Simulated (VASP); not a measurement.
# Relaxed cell of BaF2 (Frankdicksonite): a test of cutoff and mesh

How far does the relaxed cell of BaF2 (Frankdicksonite) depend on cutoff and k mesh? The starting structure is a measured crystal structure from the Crystallography Open Database. The first relaxation on each setting starts from this cell expanded by 3 % in volume.

Method: Kohn-Sham DFT with plane waves and PAW; PBEsol, in VASP 6.6.1.

### Step 1. Starting point

It takes space group Fm-3m (No. 225, cubic). The conventional cell has a = 6.200 Å, b = 6.200 Å, c = 6.200 Å, α = 90.00°, β = 90.00°, γ = 90.00°. Ba has 8 F at 2.68 Å nearest. F has 4 Ba at 2.68 Å nearest. Farther neighbours and most contacts between anions are not listed.

### Step 2. Reference relaxation

This run starts from the cell of an earlier relaxation, which isn't shown; the restart sets up the plane waves anew.

INCAR reads:

```
SYSTEM = BaF2
PREC = Accurate
ENCUT = 520
EDIFF = 1E-06
NELM = 100
ISMEAR = 0
SIGMA = 0.03
LREAL = .FALSE.
ALGO = Normal
GGA = PS
NBANDS = 18
LORBIT = 11
LWAVE = .FALSE.
LCHARG = .FALSE.
KPAR = 4
IBRION = 2
NSW = 50
ISIF = 3
EDIFFG = -0.006
```

POSCAR reads:

```
BaF2
1.0
    0.0000000000      3.0895204567      3.0895204567
    3.0895204567      0.0000000000      3.0895204567
    3.0895204567      3.0895204567      0.0000000000
Ba F
1 2
Direct
    0.0000000000      0.0000000000      0.0000000000
    0.7500000000      0.7500000000      0.7500000000
    0.2500000000      0.2500000000      0.2500000000
```

KPOINTS reads:

```
Automatic mesh
0
Gamma
6 6 6
0 0 0
```

Potentials, in the order of the species: Ba_sv and F (PBE family, release 64).

Run with:

```console
mpirun -np 4 vasp_std
```

The log of the run:

```text
[banner, memory and clock lines left out]
running    4 mpi-ranks, on    1 nodes
 distrk:  each k-point on    1 cores,    4 groups
 distr:  one band on    1 cores,    1 groups

 POSCAR found type information on POSCAR BaF
 POSCAR found :  2 types and       3 ions
|                                                                             |
|               ----> ADVICE to this user running VASP <----                  |
|                                                                             |
|     You enforced a specific xc type in the INCAR file but a different       |
|     [... a line on the potential file left out ...]
|     I HOPE YOU KNOW WHAT YOU ARE DOING!                                     |
|                                                                             |

 LDA part: xc-table for (Slater+PW92), standard interpolation
 POSCAR, INCAR and KPOINTS ok, starting setup
 FFT: planning ... GRIDC
 FFT: planning ... GRID_SOFT
 FFT: planning ... GRID
 WAVECAR not read
 entering main loop
       N       E                     dE             d eps       ncg     rms          rms(c)
DAV:   1     0.147560729616E+03    0.14756E+03   -0.13170E+04   576   0.125E+03
DAV:   2    -0.122822750401E+02   -0.15984E+03   -0.15561E+03   736   0.272E+02
DAV:   3    -0.190537189043E+02   -0.67714E+01   -0.67540E+01   750   0.584E+01
DAV:   4    -0.191518949110E+02   -0.98176E-01   -0.98127E-01   742   0.644E+00
DAV:   5    -0.191550483688E+02   -0.31535E-02   -0.31532E-02   718   0.819E-01    0.800E+00
DAV:   6    -0.176498820750E+02    0.15052E+01   -0.67626E+00   598   0.201E+01    0.436E+00
DAV:   7    -0.176264534004E+02    0.23429E-01   -0.25935E-01   624   0.400E+00    0.220E+00
DAV:   8    -0.176314589987E+02   -0.50056E-02   -0.49927E-02   702   0.238E+00    0.276E-01
DAV:   9    -0.176383999393E+02   -0.69409E-02   -0.10633E-02   626   0.685E-01    0.138E-01
DAV:  10    -0.176416860936E+02   -0.32862E-02   -0.45830E-03   602   0.395E-01    0.393E-02
DAV:  11    -0.176416766087E+02    0.94849E-05   -0.14407E-04   730   0.917E-02    0.193E-02
DAV:  12    -0.176417155752E+02   -0.38966E-04   -0.76770E-05   596   0.525E-02    0.411E-03
DAV:  13    -0.176417156349E+02   -0.59696E-07   -0.70832E-07   638   0.608E-03
   1 F= -.17641716E+02 E0= -.17641716E+02  d E =-.176417E+02
 curvature:   0.00 expect dE= 0.000E+00 dE for cont linesearch  0.000E+00
 trial: gam= 0.00000 g(F)=  0.111E-47 g(S)=  0.999E-05 ort = 0.000E+00 (trialstep = 0.100E+01)
 search vector abs. value=  0.999E-05
 reached required accuracy - stopping structural energy minimisation
```

Elapsed: 6.6 s, on 4 MPI ranks of AMD EPYC 7R43, shared host; peak memory 0.59 GiB.

Lines that name or quote the potential files are left out of all logs, and their timing lines are given in words.

OUTCAR, selected parts (step 2):

```text
ion  position               nearest neighbor table
   1  0.000  0.000  0.000-   2 2.68   2 2.68   2 2.68   3 2.68   3 2.68   3 2.68   3 2.68   2 2.68

  LATTYP: Found a face centered cubic cell.
 ALAT       =     6.1790409134

 Subroutine GETGRP returns: Found 48 space group operations
 (whereof 48 operations were pure point group operations)

The static configuration has the point symmetry O_h .

 Found     16 irreducible k-points:

   k-points           NKPTS =     16   k-points in BZ     NKDIM =     16   number of bands    NBANDS=     18

   dimension x,y,z NGX =    32 NGY =   32 NGZ =   32
   dimension x,y,z NGXF=    64 NGYF=   64 NGZF=   64

   ENCUT  =  520.0 eV  38.22 Ry    6.18 a.u.   8.12  8.12  8.12*2*pi/ulx,y,z

   NELECT =      24.0000    total number of electrons

 k-points in reciprocal lattice and weights: Automatic mesh
   0.00000000  0.00000000  0.00000000       0.005
   0.16666667  0.00000000  0.00000000       0.037
   0.33333333  0.00000000  0.00000000       0.037
   0.50000000  0.00000000  0.00000000       0.019
   0.16666667  0.16666667  0.00000000       0.028
   0.33333333  0.16666667  0.00000000       0.111
   0.50000000  0.16666667  0.00000000       0.111
  -0.33333333  0.16666667  0.00000000       0.111
  -0.16666667  0.16666667  0.00000000       0.056
[...]
-0.33333333  0.33333333  0.16666667       0.111
  -0.33333333  0.50000000  0.16666667       0.056

 average (electrostatic) potential at core
       1 -36.8646       2 -77.4455       3 -77.4455

 E-fermi :  -2.0195

 k-point     1 :       0.0000    0.0000    0.0000
  band No.  band energies     occupation
    ...
      8      -3.7090      2.00000
      9      -3.7090      2.00000
     10      -2.2328      2.00000
     11      -2.2327      2.00000
     12      -2.2327      2.00000
     13       4.5207      0.00000
     14       6.9954      0.00000
     15       6.9954      0.00000
     16       9.2584      0.00000
     17       9.2584      0.00000
    ...

 k-point     2 :       0.1667    0.0000    0.0000
  band No.  band energies     occupation
    ...
      8      -3.5916      2.00000
      9      -3.4137      2.00000
     10      -2.4226      2.00000
     11      -2.2695      2.00000
     12      -2.2695      2.00000
     13       5.1284      0.00000
     14       6.9856      0.00000
     15       6.9856      0.00000
     16       8.9381      0.00000
     17       9.2837      0.00000
    ...

 k-point     3 :       0.3333    0.0000    0.0000
  band No.  band energies     occupation
    ...
      8      -3.3787      2.00000
      9      -2.8269      2.00000
     10      -2.7101      2.00000
     11      -2.3154      2.00000
     12      -2.3154      2.00000
     13       6.2475      0.00000
     14       6.9931      0.00000
     15       6.9931      0.00000
     16       8.2728      0.00000
     17       9.3750      0.00000
    ...

  Total       -0.0143928     -0.0143928     -0.0143928      0.0000000      0.0000000     -0.0000000
  in kB       -0.3909794     -0.3909794     -0.3909794      0.0000000      0.0000000     -0.0000000
  external PRESSURE =      -0.3909794 kB  Pullay stress =       0.0000000 kB

  energy-cutoff  :      520.00
  volume of cell :       58.98
      direct lattice vectors                 reciprocal lattice vectors
     0.000000000  3.089520457  3.089520457    -0.161837414  0.161837414  0.161837414
     3.089520457  0.000000000  3.089520457     0.161837414 -0.161837414  0.161837414
     3.089520457  3.089520457  0.000000000     0.161837414  0.161837414 -0.161837414

 POSITION                                       TOTAL-FORCE (eV/Angst)
 -----------------------------------------------------------------------------------
      0.00000      0.00000      0.00000         0.000000      0.000000     -0.000000
      4.63428      4.63428      4.63428        -0.000000     -0.000000     -0.000000
      1.54476      1.54476      1.54476         0.000000      0.000000      0.000000
 -----------------------------------------------------------------------------------
    total drift:                               -0.000000     -0.000000      0.000000

  FREE ENERGIE OF THE ION-ELECTRON SYSTEM (eV)
  ---------------------------------------------------
  free  energy   TOTEN  =       -17.6417156349 eV

  energy  without entropy=      -17.6417156349  energy(sigma->0) =      -17.64171563

 reached required accuracy - stopping structural energy minimisation

 total charge
# of ion       s       p       d       tot
------------------------------------------
    1        1.995   5.636   0.242   7.872
    2        1.732   4.348   0.000   6.080
    3        1.732   4.348   0.000   6.080
--------------------------------------------------
tot          5.459  14.332   0.242  20.033

[... 3 further parts left out ...]
```

CONTCAR:

```
BaF2
   1.00000000000000
     0.0000000000000000    3.0895204566999999    3.0895204566999999
     3.0895204566999999    0.0000000000000000    3.0895204566999999
     3.0895204566999999    3.0895204566999999    0.0000000000000000
  Ba              F
     1     2
Direct
     0.0000000000000000    0.0000000000000000    0.0000000000000000
     0.7500000000000000    0.7500000000000000    0.7500000000000000
     0.2500000000000000    0.2500000000000000    0.2500000000000000
```

The PAW data sets were made with PBE, which is usual practice but a small mismatch for other functionals. The run keeps the 48 symmetry operations of its start, so it cannot find a distortion of lower symmetry.

The reference relaxation ends at 19.660 Å³ an atom.

### Step 3. Relaxation with a cutoff of 400 eV

Against step 2 the input has ENCUT = 400. This run starts from the cell of an earlier relaxation, which isn't shown; the restart sets up the plane waves anew.

INCAR, as its differences from that of step 2:

```diff
@@ -2,3 +2,3 @@
 PREC = Accurate
-ENCUT = 520
+ENCUT = 400
 EDIFF = 1E-06
```

POSCAR reads:

```
BaF2
1.0
    0.0000000000      3.0384230956      3.0384230956
    3.0384230956      0.0000000000      3.0384230956
    3.0384230956      3.0384230956      0.0000000000
Ba F
1 2
Direct
    0.0000000000      0.0000000000      0.0000000000
    0.7500000000      0.7500000000      0.7500000000
    0.2500000000      0.2500000000      0.2500000000
```

KPOINTS is that of step 2.

Run with:

```console
mpirun -np 4 vasp_std
```

The log of the run:

```text
[banner, memory and clock lines left out]
running    4 mpi-ranks, on    1 nodes
[...]
[... a notice as in an earlier step ...]

 LDA part: xc-table for (Slater+PW92), standard interpolation
 POSCAR, INCAR and KPOINTS ok, starting setup
[...]
entering main loop
       N       E                     dE             d eps       ncg     rms          rms(c)
DAV:   1     0.130826078459E+03    0.13083E+03   -0.11465E+04   576   0.101E+03
DAV:   2    -0.132799868330E+02   -0.14411E+03   -0.13916E+03   724   0.247E+02
DAV:   3    -0.189692052807E+02   -0.56892E+01   -0.56724E+01   696   0.528E+01
DAV:   4    -0.190623119110E+02   -0.93107E-01   -0.93051E-01   708   0.627E+00
[...]
DAV:  11    -0.176352931779E+02    0.35211E-05   -0.23879E-04   722   0.118E-01    0.226E-02
DAV:  12    -0.176353117280E+02   -0.18550E-04   -0.82435E-05   602   0.590E-02    0.317E-03
DAV:  13    -0.176353118156E+02   -0.87570E-07   -0.10019E-06   616   0.785E-03
   1 F= -.17635312E+02 E0= -.17635312E+02  d E =-.176353E+02
[...]
2 F= -.17635918E+02 E0= -.17635918E+02  d E =-.606337E-03
 trial-energy change:   -0.000606  1 .order   -0.000468   -0.055453    0.054516
 step:   0.5061(harm=  0.5043)  dis= 0.00000  next Energy=   -17.649363 (dE=-0.141E-01)
[...]
N       E                     dE             d eps       ncg     rms          rms(c)
DAV:   1    -0.177897204237E+02   -0.15380E+00   -0.29419E+00   588   0.141E+01    0.299E+00
DAV:   2    -0.176615735852E+02    0.12815E+00   -0.59308E-01   588   0.557E+00    0.492E-01
DAV:   3    -0.176517318485E+02    0.98417E-02   -0.19318E-02   652   0.116E+00    0.296E-01
DAV:   4    -0.176493304896E+02    0.24014E-02   -0.13368E-02   818   0.720E-01    0.847E-02
DAV:   5    -0.176494245155E+02   -0.94026E-04   -0.25218E-04   616   0.128E-01    0.513E-02
DAV:   6    -0.176495216991E+02   -0.97184E-04   -0.12035E-04   598   0.854E-02    0.160E-02
DAV:   7    -0.176495229610E+02   -0.12619E-05   -0.95669E-06   770   0.221E-02    0.808E-03
DAV:   8    -0.176495242502E+02   -0.12892E-05   -0.94087E-07   484   0.680E-03    0.264E-03
DAV:   9    -0.176495247948E+02   -0.54462E-06   -0.24520E-07   500   0.434E-03
   3 F= -.17649525E+02 E0= -.17649525E+02  d E =-.142130E-01
[...]
reached required accuracy - stopping structural energy minimisation
```

Wall time 11 s (4 MPI ranks); peak memory 0.51 GiB; 39 s of CPU time.

OUTCAR, selected parts (step 3):

```text
  Total       -0.0052236     -0.0052236     -0.0052236     -0.0000000     -0.0000000     -0.0000000
  in kB       -0.1531538     -0.1531538     -0.1531538     -0.0000000     -0.0000000     -0.0000000
  external PRESSURE =      -0.1531538 kB  Pullay stress =       0.0000000 kB

 POSITION                                       TOTAL-FORCE (eV/Angst)
 -----------------------------------------------------------------------------------
      0.00000      0.00000      0.00000        -0.000000     -0.000000     -0.000000
      4.51786      4.51786      4.51786         0.000000      0.000000      0.000000
      1.50595      1.50595      1.50595        -0.000000     -0.000000     -0.000000
 -----------------------------------------------------------------------------------
    total drift:                                0.000000      0.000000      0.000000

  FREE ENERGIE OF THE ION-ELECTRON SYSTEM (eV)
  ---------------------------------------------------
  free  energy   TOTEN  =       -17.6495247948 eV

  energy  without entropy=      -17.6495247948  energy(sigma->0) =      -17.64952479

[... 2 parts as in an earlier step ...]

[... 2 further parts left out ...]
[key lines of the parts left out:]
E-fermi :  -1.7111
```

With a cutoff of 400 eV the cell ends at 18.215 Å³ an atom, -7.35 % from the reference, and since the restart alone still moved it by -2.6 % it may not have settled.

### Step 4. Relaxation with a 3×3×3 mesh

Against step 2 the input has a 3×3×3 mesh (also changed: KPAR and NCORE). This run starts from the cell of an earlier relaxation, which isn't shown; the restart sets up the plane waves anew.

INCAR, as its differences from that of step 3:

```diff
@@ -2,3 +2,3 @@
 PREC = Accurate
-ENCUT = 400
+ENCUT = 520
 EDIFF = 1E-06
@@ -14,3 +14,4 @@
 LCHARG = .FALSE.
-KPAR = 4
+KPAR = 2
+NCORE = 2
 IBRION = 2
```

POSCAR reads:

```
BaF2
1.0
    0.0000000000      3.0895748934      3.0895748934
    3.0895748934      0.0000000000      3.0895748934
    3.0895748934      3.0895748934      0.0000000000
Ba F
1 2
Direct
    0.0000000000      0.0000000000      0.0000000000
    0.7500000000      0.7500000000      0.7500000000
    0.2500000000      0.2500000000      0.2500000000
```

KPOINTS reads:

```
Automatic mesh
0
Gamma
3 3 3
0 0 0
```

Run with:

```console
mpirun -np 4 vasp_std
```

The log of the run:

```text
[banner, memory and clock lines left out]
running    4 mpi-ranks, on    1 nodes
[...]
[... a notice as in an earlier step ...]

 LDA part: xc-table for (Slater+PW92), standard interpolation
 POSCAR, INCAR and KPOINTS ok, starting setup
[...]
entering main loop
       N       E                     dE             d eps       ncg     rms          rms(c)
DAV:   1     0.141545446909E+03    0.14155E+03   -0.13683E+04   144   0.126E+03
DAV:   2    -0.123481327197E+02   -0.15389E+03   -0.15155E+03   180   0.272E+02
DAV:   3    -0.190113321908E+02   -0.66632E+01   -0.66445E+01   176   0.571E+01
DAV:   4    -0.191495521822E+02   -0.13822E+00   -0.13814E+00   188   0.766E+00
[...]
DAV:  11    -0.176412190533E+02    0.39627E-05   -0.26016E-04   194   0.120E-01    0.232E-02
DAV:  12    -0.176412518846E+02   -0.32831E-04   -0.10765E-04   150   0.651E-02    0.354E-03
DAV:  13    -0.176412519477E+02   -0.63126E-07   -0.11350E-06   156   0.810E-03
   1 F= -.17641252E+02 E0= -.17641252E+02  d E =-.176413E+02
[...]
reached required accuracy - stopping structural energy minimisation
```

It took 2.8 s on 4 MPI ranks; peak memory 0.46 GiB.

Parts of OUTCAR (step 4):

```text
  Total       -0.0065378     -0.0065378     -0.0065378     -0.0000000     -0.0000000      0.0000000
  in kB       -0.1775893     -0.1775893     -0.1775893     -0.0000000     -0.0000000      0.0000000
  external PRESSURE =      -0.1775893 kB  Pullay stress =       0.0000000 kB

 POSITION                                       TOTAL-FORCE (eV/Angst)
 -----------------------------------------------------------------------------------
      0.00000      0.00000      0.00000        -0.000000     -0.000000      0.000000
      4.63436      4.63436      4.63436         0.000000      0.000000      0.000000
      1.54479      1.54479      1.54479        -0.000000     -0.000000     -0.000000
 -----------------------------------------------------------------------------------
    total drift:                               -0.000000     -0.000000      0.000000

  FREE ENERGIE OF THE ION-ELECTRON SYSTEM (eV)
  ---------------------------------------------------
  free  energy   TOTEN  =       -17.6412519477 eV

  energy  without entropy=      -17.6412519477  energy(sigma->0) =      -17.64125195

[... 1 part as in an earlier step ...]

[... 3 further parts left out ...]
[key lines of the parts left out:]
E-fermi :  -2.0569
```

With a 3×3×3 mesh the cell ends at 19.661 Å³ an atom, +0.01 % from the reference.

(Continued in part 2 of 2.)

[Lines on the potential files, build, host, timing and source positions are cut from VASP's logs without a mark.]

[Logs are printed without paths, hosts, clocks, repeated set-up lines and the standing remarks that a program may print on its own settings, such as how far it seeks lower states.]

[Hosts, paths, dates, database ids (printed as entryN), source tags and the programs' standing remarks are cut or masked in the printed files.]
